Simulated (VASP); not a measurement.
SnAs: relaxation of cell and atoms with PBEsol

Crystal: SnAs.

```xyz
2
Lattice="0.0000 2.9587 2.9587 2.9587 0.0000 2.9587 2.9587 2.9587 0.0000" Properties=species:S:1:pos:R:3 pbc="T T T"
Sn    0.0000    0.0000    0.0000
As    2.9587    2.9587    2.9587
```

| Property | Result |
| --- | --- |
| Program | VASP 6.6.1 |
| Task | relaxation of cell and atoms |
| Functional | PBEsol |
| Potentials or basis | VASP PAW PBE potentials, release 64 (Sn_d, As) |
| Cutoff | 520 eV |
| k mesh | 2 × 2 × 2 |
| Occupations | gaussian, width 0.1 eV |
| Spin | no spin polarisation |
| Further INCAR settings | ALGO = Normal; EDIFF = 1e-07; IBRION = 2; EDIFFG = -0.002; NSW = 80; ISIF = 3 |

```
Relaxed volume                         : 25.89 Å³/atom
Relaxed cell                           : a = 4.184 Å, b = 4.184 Å, c = 4.184 Å, α = 60.00°, β = 60.00°, γ = 60.00°
Space group after relaxing (to 0.05 Å) : Fm-3m (No. 225)
Energy gained by relaxing              : 0.0 meV/atom
Ionic steps                            : 3
Pressure after relaxing                : 0.0 GPa
Band gap on the k mesh                 : none (metal or under the smearing width)
```

Final structure:
```xyz
2
Lattice="0.0000 2.9582 2.9582 2.9582 0.0000 2.9582 2.9582 2.9582 0.0000" Properties=species:S:1:pos:R:3 pbc="T T T"
Sn    0.0000    0.0000    0.0000
As    2.9582    2.9582    2.9582
```

Levels at points of the mesh, in eV from the Fermi level:
```csv
k point,band 6,band 7,band 8,band 9,band 10,band 11,band 12,band 13
"(0.00, 0.00, 0.00)",-12.54,-3.56,-1.03,-1.03,-1.03,4.57,4.57,4.57
"(0.50, 0.00, 0.00)",-10.46,-8.57,-0.43,-0.43,0.43,0.77,0.77,1.64
"(0.50, 0.50, 0.00)",-10.08,-6.21,-5.47,-3.13,-3.13,2.59,6.52,6.52
```

Wall time 18 s on 1 thread of Intel(R) Xeon(R) Platinum 8375C CPU @ 2.90GHz (Ice Lake) (shared host), peak memory 0.17 GiB.

Caveat: the k mesh is coarse (spacing up to 0.92 Å⁻¹), so the values aren't converged; the PAW data sets were made with another functional, which shifts forces and pressure a little.
